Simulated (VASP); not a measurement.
Set up this calculation in VASP 6.6.1, as the native input.

```
Task                   : relaxation of cell and atoms
Functional             : PBE
Potentials or basis    : VASP PAW PBE potentials, release 64 (Cs_sv, Ag, Sb, Br)
Cutoff                 : 300 eV
k mesh                 : 2 × 2 × 2
Occupations            : gaussian, width 0.03 eV
Spin                   : no spin polarisation
Further INCAR settings : ALGO = Normal; EDIFF = 1e-06; IBRION = 2; EDIFFG = -0.01; NSW = 90; ISIF = 3
```

The structure of Cs2AgSbBr6 lies in POSCAR:

```
Cs2AgSbBr6
1.0
    0.0000000000      5.6892530000      5.6892530000
    5.6892530000      0.0000000000      5.6892530000
    5.6892530000      5.6892530000      0.0000000000
Cs Ag Sb Br
2 1 1 6
Direct
    0.7500000000      0.7500000000      0.7500000000
    0.2500000000      0.2500000000      0.2500000000
    0.5000000000      0.5000000000      0.5000000000
    0.0000000000      0.0000000000      0.0000000000
    0.7515540000      0.2484460000      0.2484460000
    0.2484460000      0.2484460000      0.7515540000
    0.2484460000      0.7515540000      0.7515540000
    0.2484460000      0.7515540000      0.2484460000
    0.7515540000      0.2484460000      0.7515540000
    0.7515540000      0.7515540000      0.2484460000
```

The cell comes from a database or a generator and needn't be the stable form of this composition.

One way to write it, as run:

INCAR

```
SYSTEM = Cs2AgSbBr6
PREC = Accurate ; ENCUT = 300
EDIFF = 1E-6 ; ISMEAR = 0
SIGMA = 0.03 ; LREAL = .FALSE.
LASPH = .TRUE. ; NELM = 80
ALGO = Normal ; ISIF = 3
LWAVE = .FALSE. ; LCHARG = .FALSE.
GGA = PE ; IBRION = 2
NSW = 90 ; EDIFFG = -0.01
```

KPOINTS

```
regular mesh
0
G
  2 2 2
  0 0 0
```

Potentials or basis: VASP PAW PBE potentials, release 64 (Cs_sv, Ag, Sb, Br).

Launch:

```bash
$ cat potpaw_PBE.64/Cs_sv/POTCAR potpaw_PBE.64/Ag/POTCAR potpaw_PBE.64/Sb/POTCAR potpaw_PBE.64/Br/POTCAR > POTCAR
$ mpirun -np 2 vasp_std > vasp.out
```

Results of the run:

- Relaxed volume: 37.22 Å³/atom
- Relaxed cell: a = 8.074 Å, b = 8.074 Å, c = 8.074 Å, α = 60.00°, β = 60.00°, γ = 60.00°
- Space group after relaxing (to 0.05 Å): Fm-3m (No. 225)
- Energy gained by relaxing: 0.3 meV/atom
- Ionic steps: 5
- Pressure after relaxing: 0.0 GPa
- Band gap on the k mesh: 0.88 eV, indirect (least direct gap 1.99 eV)

Caveat: the k mesh is coarse (spacing up to 0.48 Å⁻¹), so the values aren't converged; the cutoff is under 1.25 times the usual one of these potentials, so pressure, stress and relaxed cells hold a basis-set (Pulay) error; spin-orbit coupling is left out, which moves the levels of the heavy elements.

Wall time 69 s on 2 MPI ranks on Intel(R) Xeon(R) Platinum 8488C (Sapphire Rapids) (shared host), peak memory 0.23 GiB a rank.
